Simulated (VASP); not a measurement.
## A VASP study of InP (PBE + D3(BJ)): structure first, properties next

Aim: relax InP with PBE + D3(BJ), compute its properties on that cell and hold them against experiment. The steps: full relaxation (PBE + D3(BJ)), second relaxation, density, ELF and potential (PBE + D3(BJ)), band structure (PBE + D3(BJ)), density of states (PBE + D3(BJ)), zone-centre phonons (PBE + D3(BJ)), elastic constants (PBE + D3(BJ)), optical spectrum (PBE + D3(BJ)), core levels (PBE + D3(BJ)), band structure (PBE + D3(BJ) + SOC), band structure (HSE06) and band structure (TB-mBJ). The start is a cell from a database of measured crystal structures.

Calculated with VASP 6.6.1; PBE with D3(BJ); plane waves and PAW (In_d, P), in the first sound run; inputs show where later runs differ.

**What experiment says.**

For InP, zinc blende (bulk InP reference crystal), “Universal growth of ultra-thin III–V semiconductor single crystals” (2020, pmc:7414113) gives, by Raman, 532 nm excitation: Raman mode (TO, bulk) 306 cm⁻¹ [bulk reference spectrum shown in the supplement; assignment to TO implied by order].

## 1. The starting structure

Before any relaxation, the start is as follows. It takes space group F-43m (No. 216, cubic). The conventional cell has a = 5.869 Å, b = 5.869 Å, c = 5.869 Å, α = 90.00°, β = 90.00°, γ = 90.00°. In has 4 P at 2.54 Å nearest. P has 4 In at 2.54 Å nearest. Farther neighbours are not listed.

## 2. Full relaxation (PBE + D3(BJ))

The start need not lie at this functional's minimum. ISIF = 3 frees volume, shape and positions, and EDIFFG sets the threshold on forces and stress at which the search stops. PBE, the usual starting point, adds the gradient of the density. A dispersion term adds the long-range attraction that semilocal functionals lack. D3 with Becke-Johnson damping keeps a finite attraction at short range.

The input, INCAR:

```
SYSTEM = InP
PREC = Accurate
ENCUT = 400
EDIFF = 1E-06
NELM = 100
ISMEAR = 0
SIGMA = 0.05
LREAL = .FALSE.
ALGO = Normal
GGA = PE
IVDW = 12
NBANDS = 15
LORBIT = 11
LWAVE = .FALSE.
LCHARG = .FALSE.
KPAR = 2
IBRION = 2
NSW = 60
ISIF = 3
EDIFFG = -0.01
```

The input, POSCAR:

```
InP
1.0
    0.0000000000      2.9343500000      2.9343500000
    2.9343500000      0.0000000000      2.9343500000
    2.9343500000      2.9343500000      0.0000000000
In P
1 1
Direct
    0.0000000000      0.0000000000      0.0000000000
    0.2500000000      0.2500000000      0.2500000000
```

The input, KPOINTS:

```
Automatic mesh
0
Gamma
7 7 7
0 0 0
```

PAW data sets: In_d and P (PBE family, release 64).

On the command line:

```sh
mpirun -np 2 vasp_std
```

What it wrote:

```text
[banner, memory and clock lines left out]
running    2 mpi-ranks, on    1 nodes
 distrk:  each k-point on    1 cores,    2 groups
 distr:  one band on    1 cores,    1 groups

 POSCAR found type information on POSCAR InP
 POSCAR found :  2 types and       2 ions
 LDA part: xc-table for (Slater+PW92), standard interpolation
 POSCAR, INCAR and KPOINTS ok, starting setup
 FFT: planning ... GRIDC
 FFT: planning ... GRID_SOFT
 FFT: planning ... GRID
 WAVECAR not read
 entering main loop
       N       E                     dE             d eps       ncg     rms          rms(c)
DAV:   1     0.106788348022E+03    0.10679E+03   -0.73236E+03   600   0.112E+03
DAV:   2    -0.144428123200E+01   -0.10823E+03   -0.10390E+03   635   0.282E+02
DAV:   3    -0.861496590073E+01   -0.71707E+01   -0.71299E+01   817   0.767E+01
DAV:   4    -0.879610515864E+01   -0.18114E+00   -0.18110E+00   726   0.131E+01
DAV:   5    -0.880353188904E+01   -0.74267E-02   -0.74265E-02   918   0.220E+00    0.565E+00
DAV:   6    -0.840863856559E+01    0.39489E+00   -0.64809E-01   929   0.137E+01    0.343E+00
DAV:   7    -0.837987236800E+01    0.28766E-01   -0.17240E-01   844   0.341E+00    0.126E+00
DAV:   8    -0.838025158745E+01   -0.37922E-03   -0.15931E-02   769   0.161E+00    0.344E-01
DAV:   9    -0.838091802833E+01   -0.66644E-03   -0.15324E-03   782   0.462E-01    0.170E-01
DAV:  10    -0.838104457402E+01   -0.12655E-03   -0.23998E-04   934   0.185E-01    0.119E-01
DAV:  11    -0.838111344889E+01   -0.68875E-04   -0.78775E-05   677   0.764E-02    0.244E-02
DAV:  12    -0.838111587669E+01   -0.24278E-05   -0.12814E-05   810   0.550E-02    0.158E-02
DAV:  13    -0.838111615378E+01   -0.27709E-06   -0.10227E-06   496   0.691E-03
   1 F= -.90057089E+01 E0= -.90057089E+01  d E =-.900571E+01
 curvature:   0.00 expect dE= 0.000E+00 dE for cont linesearch  0.000E+00
 trial: gam= 0.00000 g(F)=  0.688E-47 g(S)=  0.437E-02 ort = 0.000E+00 (trialstep = 0.100E+01)
 search vector abs. value=  0.437E-02
 bond charge predicted
       N       E                     dE             d eps       ncg     rms          rms(c)
DAV:   1    -0.844420448780E+01   -0.63089E-01   -0.11957E+00   747   0.223E+01    0.148E+00
DAV:   2    -0.840199739655E+01    0.42207E-01   -0.80087E-02   754   0.652E+00    0.534E-01
DAV:   3    -0.839450483090E+01    0.74926E-02   -0.20948E-02   782   0.313E+00    0.320E-01
DAV:   4    -0.839452058692E+01   -0.15756E-04   -0.11603E-03   628   0.315E-01    0.251E-01
DAV:   5    -0.839434517935E+01    0.17541E-03   -0.12109E-04   679   0.104E-01    0.107E-01
DAV:   6    -0.839431351744E+01    0.31662E-04   -0.52240E-05   886   0.799E-02    0.134E-02
DAV:   7    -0.839431527864E+01   -0.17612E-05   -0.65332E-06   710   0.334E-02    0.434E-03
DAV:   8    -0.839431558255E+01   -0.30391E-06   -0.51140E-07   328   0.142E-02
   2 F= -.90067381E+01 E0= -.90067381E+01  d E =-.102915E-02
 trial-energy change:   -0.001029  1 .order   -0.001033   -0.004372    0.002307
 step:   0.6546(harm=  0.6546)  dis= 0.00000  next Energy=    -9.007140 (dE=-0.143E-02)
 bond charge predicted
       N       E                     dE             d eps       ncg     rms          rms(c)
DAV:   1    -0.839653821681E+01   -0.22229E-02   -0.13952E-01   747   0.740E+00    0.527E-01
DAV:   2    -0.839140145854E+01    0.51368E-02   -0.98705E-03   754   0.238E+00    0.182E-01
DAV:   3    -0.839054242022E+01    0.85904E-03   -0.23367E-03   782   0.106E+00    0.113E-01
DAV:   4    -0.839054553515E+01   -0.31149E-05   -0.12848E-04   614   0.104E-01    0.862E-02
DAV:   5    -0.839053827380E+01    0.72613E-05   -0.14165E-05   727   0.352E-02    0.328E-02
DAV:   6    -0.839054181183E+01   -0.35380E-05   -0.52207E-06   914   0.266E-02    0.535E-03
DAV:   7    -0.839054087066E+01    0.94117E-06   -0.48849E-07   321   0.945E-03
   3 F= -.90071360E+01 E0= -.90071360E+01  d E =-.142701E-02
 curvature:  -0.33 expect dE=-0.292E-06 dE for cont linesearch -0.292E-06
 trial: gam= 0.00000 g(F)=  0.232E-47 g(S)=  0.892E-06 ort =-0.624E-04 (trialstep = 0.931E+00)
 search vector abs. value=  0.892E-06
 reached required accuracy - stopping structural energy minimisation
```

Elapsed: 16 s, on 2 MPI ranks of AMD EPYC 7R43, shared host; peak memory 0.26 GiB.

The logs omit lines about the potential files and the build; timing stands in the text.

OUTCAR, selected parts (step 2):

```text
ion  position               nearest neighbor table
   1  0.000  0.000  0.000-   2 2.54   2 2.54   2 2.54   2 2.54
   2  0.250  0.250  0.250-   1 2.54   1 2.54   1 2.54   1 2.54

  LATTYP: Found a face centered cubic cell.
 ALAT       =     5.8687000000

 Subroutine GETGRP returns: Found 24 space group operations
 (whereof 24 operations were pure point group operations)

The static configuration has the point symmetry T_d .

 Found     20 irreducible k-points:

   k-points           NKPTS =     20   k-points in BZ     NKDIM =     20   number of bands    NBANDS=     15

   dimension x,y,z NGX =    28 NGY =   28 NGZ =   28
   dimension x,y,z NGXF=    56 NGYF=   56 NGZF=   56

   ENCUT  =  400.0 eV  29.40 Ry    5.42 a.u.   6.77  6.77  6.77*2*pi/ulx,y,z

   NELECT =      18.0000    total number of electrons

 k-points in reciprocal lattice and weights: Automatic mesh
   0.00000000  0.00000000  0.00000000       0.003
   0.14285714  0.00000000  0.00000000       0.023
   0.28571429  0.00000000  0.00000000       0.023
   0.42857143  0.00000000  0.00000000       0.023
   0.14285714  0.14285714  0.00000000       0.017
   0.28571429  0.14285714  0.00000000       0.070
   0.42857143  0.14285714  0.00000000       0.070
  -0.42857143  0.14285714  0.00000000       0.070
  -0.28571429  0.14285714  0.00000000       0.070
[...]
-0.42857143  0.42857143  0.14285714       0.070
  -0.28571429  0.42857143  0.14285714       0.070

 Edisp (eV)   -0.61242

 average (electrostatic) potential at core
       1 -95.7954       2 -82.8812

 E-fermi :   5.2601

 k-point     1 :       0.0000    0.0000    0.0000
  band No.  band energies     occupation
    ...
      5      -8.9913      2.00000
      6      -6.3895      2.00000
      7       5.0231      2.00000
      8       5.0231      2.00000
      9       5.0231      2.00000
     10       5.6489      0.00000
     11       9.1130      0.00000
     12       9.1130      0.00000
     13       9.1130      0.00000
     14      13.5311      0.00000
    ...

 k-point     2 :       0.1429    0.0000    0.0000
  band No.  band energies     occupation
    ...
      5      -8.9910      2.00000
      6      -6.1632      2.00000
      7       3.2110      2.00000
      8       4.7943      2.00000
      9       4.7943      2.00000
     10       6.6969      0.00000
     11       9.3396      0.00000
     12       9.4526      0.00000
     13       9.4526      0.00000
     14      13.7260      0.00000
    ...

 k-point     3 :       0.2857    0.0000    0.0000
  band No.  band energies     occupation
    ...
      5      -8.9870      2.00000
      6      -5.5494      2.00000
      7       1.1169      2.00000
      8       4.3809      2.00000
      9       4.3809      2.00000
     10       6.7184      0.00000
     11       9.8602      0.00000
     12       9.8602      0.00000
     13      10.7098      0.00000
     14      13.7493      0.00000
    ...

 Edisp (eV)   -0.61660

  Total      -0.00351    -0.00351    -0.00351     0.00000     0.00000    -0.00000
  in kB      -0.11000    -0.11000    -0.11000     0.00000     0.00000    -0.00000
  external pressure =       -0.11 kB  Pullay stress =        0.00 kB

  energy-cutoff  :      400.00
  volume of cell :       51.12
      direct lattice vectors                 reciprocal lattice vectors
    -0.000000000  2.945738747  2.945738747    -0.169736709  0.169736709  0.169736709
     2.945738747 -0.000000000  2.945738747     0.169736709 -0.169736709  0.169736709
     2.945738747  2.945738747 -0.000000000     0.169736709  0.169736709 -0.169736709

 POSITION                                       TOTAL-FORCE (eV/Angst)
 -----------------------------------------------------------------------------------
      0.00000      0.00000      0.00000        -0.000000     -0.000000     -0.000000
      1.47287      1.47287      1.47287         0.000000      0.000000      0.000000
 -----------------------------------------------------------------------------------
    total drift:                                0.000000      0.000000     -0.000000

  FREE ENERGIE OF THE ION-ELECTRON SYSTEM (eV)
  ---------------------------------------------------
  free  energy   TOTEN  =        -9.0071359577 eV

  energy  without entropy=       -9.0071359577  energy(sigma->0) =       -9.00713596

 reached required accuracy - stopping structural energy minimisation

 total charge
# of ion       s       p       d       tot
------------------------------------------
    1        0.826   0.752   9.898  11.476
    2        1.031   1.489   0.000   2.520
--------------------------------------------------
tot          1.857   2.241   9.898  13.995

[... 3 further parts left out ...]
```

The gap is read on the k-mesh alone, so it is an upper bound where the band edges lie off the mesh. The run keeps the 24 symmetry operations of its start, so it cannot find a distortion of lower symmetry.

The steps of the relaxation:

```csv
step,energy less that of the first step (eV),largest force (eV/Å),pressure (GPa),volume (Å³)
1,0.0000,0.0000,0.78,50.53
2,-0.0010,0.0000,-0.40,51.44
3,-0.0014,0.0000,-0.01,51.12
```

```csv
"conventional cell, symmetrised",before,after,change
a (Å),5.869,5.891,+0.4 %
b (Å),5.869,5.891,+0.4 %
c (Å),5.869,5.891,+0.4 %
volume (Å³/atom),25.27,25.56,+1.2 %
```

Final coordinates:

```
In P
1.0
     0.00000    2.94574    2.94574
     2.94574    0.00000    2.94574
     2.94574    2.94574    0.00000
In P
1 1
Direct
  0.00000 0.00000 0.00000
  0.25000 0.25000 0.25000
```

This step gave:

| Item | Value |
| --- | --- |
| electrons | 18 |
| bands | 15 |
| irreducible k-points | 20 |
| symmetry operations | 24 |
| free energy (TOTEN) | -9.007 eV |
| Fermi energy | 5.260 eV |
| pressure | -0.01100 GPa |
| metallic | no |
| valence top at k | 0, 0, 0 |
| conduction bottom at k | 0, 0, 0 |
| least direct gap at k | 0, 0, 0 |
| SCF cycles over all ionic steps | 28 |
| gap on the k-mesh | 0.6258 eV |
| least direct gap on the k-mesh | 0.6258 eV |

It ends with forces that vanish by symmetry and a pressure of -0.01 GPa. The volume lies +1.2 % from that of the database's start.

## 3. Second relaxation

A relaxation keeps the plane waves of the cell it began with, so it is repeated from the new cell, on a basis made for it.

INCAR is that of step 2.

The input, POSCAR:

```
InP
1.0
    0.0000000000      2.9457387471      2.9457387471
    2.9457387471      0.0000000000      2.9457387471
    2.9457387471      2.9457387471      0.0000000000
In P
1 1
Direct
    0.0000000000      0.0000000000      0.0000000000
    0.2500000000      0.2500000000      0.2500000000
```

KPOINTS is that of step 2.

On the command line:

```sh
mpirun -np 2 vasp_std
```

What it wrote:

```text
[... set-up lines as in an earlier step ...]
 entering main loop
       N       E                     dE             d eps       ncg     rms          rms(c)
DAV:   1     0.104660001602E+03    0.10466E+03   -0.73123E+03   600   0.112E+03
DAV:   2    -0.205781064989E+01   -0.10672E+03   -0.10282E+03   663   0.277E+02
DAV:   3    -0.863102904663E+01   -0.65732E+01   -0.65452E+01   782   0.727E+01
DAV:   4    -0.879805659165E+01   -0.16703E+00   -0.16697E+00   736   0.131E+01
DAV:   5    -0.880809943533E+01   -0.10043E-01   -0.10043E-01   922   0.267E+00    0.556E+00
DAV:   6    -0.841692068113E+01    0.39118E+00   -0.64572E-01   921   0.135E+01    0.336E+00
DAV:   7    -0.838946723078E+01    0.27453E-01   -0.17000E-01   837   0.334E+00    0.125E+00
DAV:   8    -0.838991922463E+01   -0.45199E-03   -0.15563E-02   783   0.158E+00    0.327E-01
DAV:   9    -0.839056152746E+01   -0.64230E-03   -0.14630E-03   803   0.456E-01    0.168E-01
DAV:  10    -0.839070570728E+01   -0.14418E-03   -0.25287E-04   912   0.189E-01    0.118E-01
DAV:  11    -0.839077903681E+01   -0.73330E-04   -0.10208E-04   691   0.897E-02    0.388E-02
DAV:  12    -0.839077947549E+01   -0.43868E-06   -0.10082E-05   782   0.438E-02    0.146E-02
DAV:  13    -0.839077977410E+01   -0.29861E-06   -0.11218E-06   593   0.630E-03
   1 F= -.90073749E+01 E0= -.90073749E+01  d E =-.900737E+01
 curvature:   0.00 expect dE= 0.000E+00 dE for cont linesearch  0.000E+00
 trial: gam= 0.00000 g(F)=  0.887E-48 g(S)=  0.251E-07 ort = 0.000E+00 (trialstep = 0.100E+01)
 search vector abs. value=  0.252E-07
 reached required accuracy - stopping structural energy minimisation
```

The job ended after 9.6 s (2 MPI ranks; peak memory 0.26 GiB).

From OUTCAR (step 3):

```text
  LATTYP: Found a face centered cubic cell.
 ALAT       =     5.8914774942

The static configuration has the point symmetry T_d .

 Found     20 irreducible k-points:

   ENCUT  =  400.0 eV  29.40 Ry    5.42 a.u.   6.79  6.79  6.79*2*pi/ulx,y,z

   NELECT =      18.0000    total number of electrons

 E-fermi :   5.2599

 k-point     1 :       0.0000    0.0000    0.0000
  band No.  band energies     occupation
    ...
      5      -8.9915      2.00000
      6      -6.3896      2.00000
      7       5.0230      2.00000
      8       5.0230      2.00000
      9       5.0230      2.00000
     10       5.6487      0.00000
     11       9.1130      0.00000
     12       9.1130      0.00000
     13       9.1130      0.00000
     14      13.5306      0.00000
    ...

 k-point     2 :       0.1429    0.0000    0.0000
  band No.  band energies     occupation
    ...
      5      -8.9912      2.00000
      6      -6.1634      2.00000
      7       3.2109      2.00000
      8       4.7942      2.00000
      9       4.7942      2.00000
     10       6.6968      0.00000
     11       9.3394      0.00000
     12       9.4526      0.00000
     13       9.4527      0.00000
     14      13.7260      0.00000
    ...

 Edisp (eV)   -0.61660

  Total       0.00059     0.00059     0.00059     0.00000     0.00000     0.00000
  in kB       0.01847     0.01847     0.01847     0.00000     0.00000     0.00000
  external pressure =        0.02 kB  Pullay stress =        0.00 kB

  energy-cutoff  :      400.00
  volume of cell :       51.12
      direct lattice vectors                 reciprocal lattice vectors
     0.000000000  2.945738747  2.945738747    -0.169736709  0.169736709  0.169736709
     2.945738747  0.000000000  2.945738747     0.169736709 -0.169736709  0.169736709
     2.945738747  2.945738747  0.000000000     0.169736709  0.169736709 -0.169736709

 POSITION                                       TOTAL-FORCE (eV/Angst)
 -----------------------------------------------------------------------------------
      0.00000      0.00000      0.00000        -0.000000      0.000000      0.000000
      1.47287      1.47287      1.47287         0.000000     -0.000000     -0.000000
 -----------------------------------------------------------------------------------
    total drift:                                0.000000      0.000000      0.000000

  FREE ENERGIE OF THE ION-ELECTRON SYSTEM (eV)
  ---------------------------------------------------
  free  energy   TOTEN  =        -9.0073748612 eV

  energy  without entropy=       -9.0073748612  energy(sigma->0) =       -9.00737486

 total charge
# of ion       s       p       d       tot
------------------------------------------
    1        0.826   0.752   9.898  11.476
    2        1.031   1.489   0.000   2.520
--------------------------------------------------
tot          1.857   2.241   9.898  13.996

[... 5 parts as in an earlier step ...]

[... 6 further parts left out ...]
```

Little changed from the start: no atom moved by 0.005 Å and no cell edge by 0.1 %.

This step gave:

```yaml
pressure: 0.001847 GPa
scf_cycles_over_all_ionic_steps: 13
gap_on_the_k_mesh: 0.6257 eV
least_direct_gap_on_the_k_mesh: 0.6257 eV
```

It ends with forces that vanish by symmetry and a pressure of 0.00 GPa. The volume moved by under 0.01 %: the run met its threshold at the first step.

(Continued in part 2 of 7.)

[Lines on the potential files, build, host, timing and source positions are cut from VASP's logs without a mark.]

[Logs are printed without paths, hosts, clocks, repeated set-up lines and the standing remarks that a program may print on its own settings, such as how far it seeks lower states.]

[Hosts, paths, dates, database ids (printed as entryN), source tags and the programs' standing remarks are cut or masked in the printed files.]

[A measured line is paired with the nearest computed mode of its activity, which favours agreement.]

[In band tables of VASP the shares of atoms and orbitals are scaled to a sum of 1 inside the atoms' spheres.]
